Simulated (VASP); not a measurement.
Write the native input for VASP 6.6.1 that does the following.

* Task: single point
* Functional: PBE
* Potentials or basis: VASP PAW PBE potentials, release 64 (Cu)
* Cutoff: 600 eV
* k mesh: 4 × 4 × 4
* Occupations: fermi-dirac, width 1 eV
* Spin: no spin polarisation
* Dipole correction: no
* Further INCAR settings: ALGO = Normal; EDIFF = 1e-06; NBANDS = 102

The structure of Cu lies in POSCAR:

```
Cu
1.0
   -3.7337149272      3.7337149272      3.7337149272
    3.7337149272     -3.7337149272      3.7337149272
    3.7337149272      3.7337149272     -3.7337149272
Cu
16
Direct
    0.0000000000      0.0000000000      0.0000000000
    0.0000000000      0.2500000000      0.7500000000
    0.0000000000      0.5000000000      0.5000000000
    0.0000000000      0.7500000000      0.2500000000
    0.2500000000      0.0000000000      0.7500000000
    0.2500000000      0.2500000000      0.5000000000
    0.2500000000      0.5000000000      0.2500000000
    0.2500000000      0.7500000000      0.0000000000
    0.5000000000      0.0000000000      0.5000000000
    0.5000000000      0.2500000000      0.2500000000
    0.5000000000      0.5000000000      0.0000000000
    0.5000000000      0.7500000000      0.7500000000
    0.7500000000      0.0000000000      0.2500000000
    0.7500000000      0.2500000000      0.0000000000
    0.7500000000      0.5000000000      0.7500000000
    0.7500000000      0.7500000000      0.5000000000
```

These files were run (other wordings do the same):

INCAR

```
  ALGO = Normal
  EDIFF = 1E-6
  ENCUT = 600
  GGA = PE
  GGA_COMPAT = False
  ISIF = 2
  ISMEAR = -1
  LASPH = True
  LCHARG = False
  LREAL = False
  LWAVE = False
  NBANDS = 102
  NELM = 120
  PREC = Accurate
  SIGMA = 1.0
```

KPOINTS

```
k-points
0
Gamma
  4 4 4
```

Potentials or basis: VASP PAW PBE potentials, release 64 (Cu).

Launch:

```sh
$ cat potpaw_PBE.64/Cu/POTCAR > POTCAR
$ mpirun -np 1 vasp_std > vasp.out
```

It gave:

```json
{
  "Pressure": "0.5 GPa",
  "Band gap on the k mesh": "zero (bands 88 and 89 overlap by 1.38 eV)"
}
```

Caveat: the highest band is partly filled, so the run has too few bands; so wide a smearing shifts energies and pressures.

Wall time 6.4 min on 1 thread of Intel Xeon 8481C, with other jobs on the host, peak memory 0.46 GiB.
